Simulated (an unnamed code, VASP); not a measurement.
# Si2Ni: VASP beside the unnamed code, part 2 of 2

Aim: how closely do two programs agree when they are given the same cell, functional and k mesh? The cell is taken from a series of runs on this material, whose earlier steps may have relaxed, scaled, displaced or heated it; both programs get it as it stands.

VASP 6.6.1 and the unnamed code.

So far: Starting point; the unnamed code: zone-centre phonons, PBEsol.

### Step 3. VASP: zone-centre phonons, PBEsol

Level of this step: PBEsol, no spin polarisation; plane waves and PAW (Si, Ni) (VASP).

The same cell, functional, mesh and smearing now go to VASP, with its own data sets.

Lines of VASP's logs that name or quote its potential files are left out.

Input file INCAR:

```
SYSTEM = Si2Ni
PREC = Accurate
ENCUT = 600
EDIFF = 1E-08
NELM = 120
ISMEAR = 1
SIGMA = 0.2
LREAL = .FALSE.
ALGO = Normal
GGA = PS
NBANDS = 15
LASPH = .TRUE.
LORBIT = 11
LWAVE = .FALSE.
LCHARG = .FALSE.
ISIF = 2
IBRION = 8
GGA_COMPAT = .FALSE.
KPAR = 2
```

Input file POSCAR:

```
Si2Ni
1.0
   -0.0618434993      2.6868460724      2.6868460724
    2.6868460724     -0.0618434993      2.6868460724
    2.6868460724      2.6868460724     -0.0618434993
Si Ni
2 1
Direct
    0.2527243702      0.2527243702      0.2527243702
    0.7472756298      0.7472756298      0.7472756298
    0.0000000000      0.0000000000      0.0000000000
```

Input file KPOINTS:

```
Automatic mesh
0
Gamma
16 16 16
0 0 0
```

PAW data sets: Si and Ni (PBE family, release 64).

Command:

```sh
$ mpirun -np 2 vasp_std
```

Numbers of over 12 decimals in the logs are rounded to 6 here.

What it wrote:

```text
[banner, memory and clock lines left out]
running    2 mpi-ranks, on    1 nodes
 distrk:  each k-point on    1 cores,    2 groups
 distr:  one band on    1 cores,    1 groups

 POSCAR found type information on POSCAR SiNi
 POSCAR found :  2 types and       3 ions
|                                                                             |
|               ----> ADVICE to this user running VASP <----                  |
|                                                                             |
|     You enforced a specific xc type in the INCAR file but a different       |
|     [... a line on the potential file left out ...]
|     I HOPE YOU KNOW WHAT YOU ARE DOING!                                     |
|                                                                             |

 LDA part: xc-table for (Slater+PW92), standard interpolation
 POSCAR, INCAR and KPOINTS ok, starting setup
 FFT: planning ... GRIDC
 FFT: planning ... GRID_SOFT
 FFT: planning ... GRID
 WAVECAR not read
 entering main loop
       N       E                     dE             d eps       ncg     rms          rms(c)
DAV:   1     0.702675219024E+02    0.70268E+02   -0.86072E+03 12526   0.137E+03
DAV:   2    -0.170435450030E+02   -0.87311E+02   -0.80420E+02 13140   0.239E+02
DAV:   3    -0.211420083243E+02   -0.40985E+01   -0.39951E+01 16576   0.559E+01
DAV:   4    -0.212132959095E+02   -0.71288E-01   -0.71174E-01 14484   0.681E+00
DAV:   5    -0.212151103587E+02   -0.18144E-02   -0.18139E-02 16798   0.118E+00    0.171E+01
DAV:   6    -0.265229644624E+02   -0.53079E+01   -0.48940E+01 13399   0.168E+02    0.264E+01
DAV:   7    -0.191375193605E+02    0.73854E+01   -0.14594E+01 15639   0.103E+02    0.422E+00
DAV:   8    -0.190013966517E+02    0.13612E+00   -0.21122E+00 17979   0.238E+01    0.262E+00
DAV:   9    -0.189577014466E+02    0.43695E-01   -0.28600E-01 15629   0.939E+00    0.691E-01
DAV:  10    -0.189550337924E+02    0.26677E-02   -0.97839E-03 18026   0.199E+00    0.319E-01
DAV:  11    -0.189547879843E+02    0.24581E-03   -0.11282E-03 19161   0.387E-01    0.541E-02
DAV:  12    -0.189548059599E+02   -0.17976E-04   -0.50426E-05 15103   0.665E-02    0.275E-02
DAV:  13    -0.189548012832E+02    0.46767E-05   -0.14718E-05 16706   0.928E-02    0.500E-03
DAV:  14    -0.189548013708E+02   -0.87639E-07   -0.14826E-06 14484   0.888E-03    0.203E-03
DAV:  15    -0.189548013755E+02   -0.46659E-08   -0.20274E-07 17094   0.894E-03    0.553E-04
DAV:  16    -0.189548013820E+02   -0.65204E-08   -0.27320E-08 12875   0.334E-03
   1 F= -.18954801E+02 E0= -.18954790E+02  d E =-.348800E-04
 Linear response reoptimize wavefunctions to high precision
DAV:   1    -0.189548013923E+02   -0.10339E-07   -0.40745E-09 12302   0.945E-04
DAV:   2    -0.189548013924E+02   -0.32742E-10   -0.21902E-10  7697   0.121E-04
 Linear response DOF=           2
 Linear response progress:
  Degree of freedom:   1/  2
       N       E                     dE             d eps       ncg     rms          rms(c)
RMM:   1    -0.200177563241E-01   -0.20018E-01    0.29021E-02 83072   0.119E+00
RMM:   2    -0.174861185241E-01    0.25316E-02   -0.11386E-03 48821   0.516E-01    0.886E-02
RMM:   3    -0.176367039283E-01   -0.15059E-03   -0.42227E-04 55192   0.146E-01    0.491E-02
RMM:   4    -0.177683464340E-01   -0.13164E-03   -0.62160E-05 46721   0.781E-02    0.266E-02
RMM:   5    -0.177689137994E-01   -0.56737E-06   -0.13246E-05 47261   0.518E-02    0.662E-03
RMM:   6    -0.177585470511E-01    0.10367E-04   -0.23921E-06 57625   0.119E-02    0.348E-03
RMM:   7    -0.177451059407E-01    0.13441E-04   -0.61496E-07 56935   0.542E-03    0.757E-04
RMM:   8    -0.177501313027E-01   -0.50254E-05    0.48829E-09 54300   0.203E-03    0.318E-04
RMM:   9    -0.177500793248E-01    0.51978E-07   -0.13662E-08 59897   0.552E-04    0.701E-05
RMM:  10    -0.177498654806E-01    0.21384E-06    0.41376E-09 59085   0.161E-04    0.169E-05
RMM:  11    -0.177499144948E-01   -0.49014E-07    0.27296E-09 59806   0.544E-05    0.722E-06
RMM:  12    -0.177499035968E-01    0.10898E-07    0.21559E-09 60018   0.194E-05    0.290E-06
RMM:  13    -0.177499019932E-01    0.16036E-08    0.14046E-09 58670   0.864E-06    0.709E-07
 first order change of Fermi-energy  -0.53520E-01
 force on displaced ion       1 direction 1 :  -7.468  -0.474  -0.474
 Linear response progress:
  Degree of freedom:   2/  2
       N       E                     dE             d eps       ncg     rms          rms(c)
RMM:   1    -0.191893919195E+00   -0.19189E+00   -0.11221E-01 52135   0.254E+00
RMM:   2    -0.187894019079E+00    0.39999E-02   -0.24147E-03 46846   0.609E-01    0.199E-01
RMM:   3    -0.187735870086E+00    0.15815E-03   -0.31767E-04 52176   0.134E-01    0.117E-01
RMM:   4    -0.188322985858E+00   -0.58712E-03   -0.35938E-04 54870   0.132E-01    0.754E-03
RMM:   5    -0.188283516098E+00    0.39470E-04   -0.62137E-06 56670   0.246E-02    0.434E-03
RMM:   6    -0.188272791719E+00    0.10724E-04   -0.57316E-07 52998   0.774E-03    0.301E-03
RMM:   7    -0.188266205238E+00    0.65865E-05   -0.17288E-07 49008   0.545E-03    0.647E-04
RMM:   8    -0.188259415044E+00    0.67902E-05   -0.38602E-08 58490   0.151E-03    0.272E-04
RMM:   9    -0.188257215956E+00    0.21991E-05   -0.26234E-09 55524   0.479E-04    0.934E-05
RMM:  10    -0.188256729195E+00    0.48676E-06   -0.65152E-10 54939   0.194E-04    0.236E-05
RMM:  11    -0.188256570722E+00    0.15847E-06   -0.67122E-10 60101   0.680E-05    0.721E-06
RMM:  12    -0.188256539275E+00    0.31447E-07   -0.77793E-10 59599   0.239E-05    0.368E-06
RMM:  13    -0.188256521304E+00    0.17971E-07   -0.32845E-10 60072   0.117E-05    0.101E-06
RMM:  14    -0.188256521501E+00   -0.19735E-09   -0.45936E-10 57527   0.735E-06    0.285E-07
 first order change of Fermi-energy   0.19807E-03
 force on displaced ion       3 direction 1 :  -9.217  -0.689  -0.689
 Linear response finished
```

OUTCAR, selected parts (step 3):

```text
ion  position               nearest neighbor table
   1  0.253  0.253  0.253-   3 2.33   3 2.36   3 2.36   3 2.36   2 2.69   2 2.69   2 2.69   2 2.75
                             2 2.75   2 2.75
   2  0.747  0.747  0.747-   3 2.33   3 2.36   3 2.36   3 2.36   1 2.69   1 2.69   1 2.69   1 2.75
                             1 2.75   1 2.75
   3  0.000  0.000  0.000-   1 2.33   2 2.33   2 2.36   2 2.36   2 2.36   1 2.36   1 2.36   1 2.36

  LATTYP: Found a trigonal (rhomboedric) cell.
 ALAT       =     3.8002773914
 COS(alpha) =     0.4768565482

 Subroutine GETGRP returns: Found 12 space group operations
 (whereof 12 operations were pure point group operations)

The static configuration has the point symmetry D_3d.

 Found    417 irreducible k-points:

   k-points           NKPTS =    417   k-points in BZ     NKDIM =    417   number of bands    NBANDS=     15

   dimension x,y,z NGX =    30 NGY =   30 NGZ =   30
   dimension x,y,z NGXF=    60 NGYF=   60 NGZF=   60

   ENCUT  =  600.0 eV  44.10 Ry    6.64 a.u.   7.59  7.59  7.59*2*pi/ulx,y,z

   NELECT =      18.0000    total number of electrons

 k-points in reciprocal lattice and weights: Automatic mesh
   0.00000000  0.00000000  0.00000000       0.000
   0.06250000  0.00000000  0.00000000       0.001
   0.12500000  0.00000000  0.00000000       0.001
   0.18750000  0.00000000  0.00000000       0.001
   0.25000000  0.00000000  0.00000000       0.001
   0.31250000  0.00000000  0.00000000       0.001
   0.37500000  0.00000000  0.00000000       0.001
   0.43750000  0.00000000 -0.00000000       0.001
   0.50000000  0.00000000  0.00000000       0.001
[...]
-0.43750000  0.50000000  0.43750000       0.001
   0.50000000  0.50000000  0.50000000       0.000

 average (electrostatic) potential at core
       1 -79.8697       2 -79.8697       3 -82.2936

  Total       -0.8878133     -0.8878133     -0.8878133      0.4611806      0.4611806      0.4611806
  in kB      -35.4433812    -35.4433812    -35.4433812     18.4113025     18.4113025     18.4113025
  external PRESSURE =     -35.4433812 kB  Pullay stress =       0.0000000 kB

  energy-cutoff  :      600.00
  volume of cell :       40.13
      direct lattice vectors                 reciprocal lattice vectors
    -0.061843499  2.686846072  2.686846072    -0.179787025  0.184022701  0.184022701
     2.686846072 -0.061843499  2.686846072     0.184022701 -0.179787025  0.184022701
     2.686846072  2.686846072 -0.061843499     0.184022701  0.184022701 -0.179787025

 POSITION                                       TOTAL-FORCE (eV/Angst)
 -----------------------------------------------------------------------------------
      1.34243      1.34243      1.34243         0.001886      0.001886      0.001886
      3.96942      3.96942      3.96942        -0.001886     -0.001886     -0.001886
      0.00000      0.00000      0.00000        -0.000000     -0.000000     -0.000000
 -----------------------------------------------------------------------------------
    total drift:                               -0.000000     -0.000000     -0.000000

 Eigenvectors and eigenvalues of the dynamical matrix
 ----------------------------------------------------

   1 f  =   10.020117 THz    62.958255 2PiTHz  334.235142 cm-1    41.439857 meV
             X         Y         Z           dx          dy          dz
      1.342434  1.342434  1.342434     0.408248    0.408248    0.408248
      3.969415  3.969415  3.969415    -0.408248   -0.408248   -0.408248
      0.000000  0.000000  0.000000    -0.000000    0.000000   -0.000000

   2 f  =    9.497128 THz    59.672217 2PiTHz  316.790102 cm-1    39.276949 meV
             X         Y         Z           dx          dy          dz
      1.342434  1.342434  1.342434    -0.291796   -0.291796   -0.291796
      3.969415  3.969415  3.969415    -0.291796   -0.291796   -0.291796
      0.000000  0.000000  0.000000     0.403786    0.403786    0.403786

   3 f  =    9.198662 THz    57.796901 2PiTHz  306.834352 cm-1    38.042594 meV
             X         Y         Z           dx          dy          dz
      1.342434  1.342434  1.342434    -0.302672    0.577120   -0.274449
      3.969415  3.969415  3.969415     0.302672   -0.577120    0.274449
      0.000000  0.000000  0.000000    -0.000000    0.000000    0.000000

   4 f  =    9.198662 THz    57.796901 2PiTHz  306.834352 cm-1    38.042594 meV
             X         Y         Z           dx          dy          dz
      1.342434  1.342434  1.342434    -0.491653   -0.016295    0.507948
      3.969415  3.969415  3.969415     0.491653    0.016295   -0.507948
      0.000000  0.000000  0.000000    -0.000000    0.000000    0.000000

   5 f  =    8.521866 THz    53.544462 2PiTHz  284.258847 cm-1    35.243589 meV
             X         Y         Z           dx          dy          dz
      1.342434  1.342434  1.342434     0.232221   -0.411570    0.179350
      3.969415  3.969415  3.969415     0.232221   -0.411570    0.179350
      0.000000  0.000000  0.000000    -0.321284    0.569420   -0.248136

   6 f  =    8.521866 THz    53.544462 2PiTHz  284.258847 cm-1    35.243589 meV
             X         Y         Z           dx          dy          dz
      1.342434  1.342434  1.342434    -0.341168   -0.030525    0.371693
      3.969415  3.969415  3.969415    -0.341168   -0.030525    0.371693
      0.000000  0.000000  0.000000     0.472016    0.042232   -0.514249

   7 f/i=    0.000038 THz     0.000238 2PiTHz    0.001262 cm-1     0.000156 meV
             X         Y         Z           dx          dy          dz
      1.342434  1.342434  1.342434     0.288878    0.099837   -0.388715
      3.969415  3.969415  3.969415     0.288878    0.099837   -0.388715
      0.000000  0.000000  0.000000     0.417595    0.144322   -0.561917

   8 f/i=    0.000038 THz     0.000238 2PiTHz    0.001262 cm-1     0.000156 meV
             X         Y         Z           dx          dy          dz
      1.342434  1.342434  1.342434     0.282065   -0.391209    0.109143
      3.969415  3.969415  3.969415     0.282065   -0.391209    0.109143
      0.000000  0.000000  0.000000     0.407747   -0.565522    0.157775

   9 f/i=    0.000945 THz     0.005936 2PiTHz    0.031514 cm-1     0.003907 meV
             X         Y         Z           dx          dy          dz
      1.342434  1.342434  1.342434    -0.285520   -0.285520   -0.285520
      3.969415  3.969415  3.969415    -0.285520   -0.285520   -0.285520
      0.000000  0.000000  0.000000    -0.412662   -0.412662   -0.412662

 ELASTIC MODULI CONTR FROM IONIC RELAXATION (kBar)
 Direction    XX          YY          ZZ          XY          YZ          ZX
 --------------------------------------------------------------------------------
 XX          -1.1163     -1.0183     -1.0183    -12.7410     -6.9801    -12.6786
 YY          -1.0183     -1.1163     -1.0183    -12.6786    -12.7410     -6.9801
 ZZ          -1.0183     -1.0183     -1.1163     -6.9801    -12.6786    -12.7410
 XY         -12.7410    -12.6786     -6.9801   -334.3851      0.7217      0.7217
 YZ          -6.9801    -12.7410    -12.6786      0.7217   -334.3851      0.7217
 ZX         -12.6786     -6.9801    -12.7410      0.7217      0.7217   -334.3851
 --------------------------------------------------------------------------------
```

This run has no spin polarisation, so a moment on Ni, if there is one, isn't seen.

### Step 4. Comparison

Known differences besides the potentials themselves: the data sets hold 26 valence electrons in the unnamed code (on its PAW soft_1 files) and 18 in VASP; the cutoff is 420 eV in the unnamed code and 600 eV in VASP; the unnamed code makes its cores anew for this functional, VASP keeps those of its PBE data sets. Total energies have different zeros and are not compared.

The two programs side by side:

```csv
quantity,unnamed code,VASP,difference
optical mode 1 to 2 (cm⁻¹),283.5,284.3,-0.26 %
optical mode 3 to 4 (cm⁻¹),307.2,306.8,+0.11 %
optical mode 5 (cm⁻¹),316.1,316.8,-0.22 %
optical mode 6 (cm⁻¹),334.8,334.2,+0.15 %
```

Modes are paired by rising frequency, not by their patterns, so a pair may set unlike modes beside each other; they are those without the splitting of longitudinal modes.

### Step 5. Results

| Quantity | Value |
| --- | --- |
| r.m.s. difference of the optical zone-centre modes, each program's sorted by frequency (zone-centre phonons, PBEsol) | 0.58 cm⁻¹ |

What this shows: The r.m.s. difference of the optical zone-centre modes, each program's sorted by frequency is 0.58 cm⁻¹ (zone-centre phonons, PBEsol). The data sets hold unlike numbers of valence electrons (26 in the unnamed code and 18 in VASP), so part of the differences may come from the potentials. How closely two codes agree says nothing of how well the functional describes the real material.

[Lines on the potential files, build, host, timing and source positions are cut from VASP's logs without a mark.]

[Logs are printed without paths, hosts, clocks, repeated set-up lines and the standing remarks that a program may print on its own settings, such as how far it seeks lower states.]

[Hosts, paths, dates, database ids (printed as entryN), source tags and the programs' standing remarks are cut or masked in the printed files.]

[VASP runs that did not converge can be left out without a line of their own.]
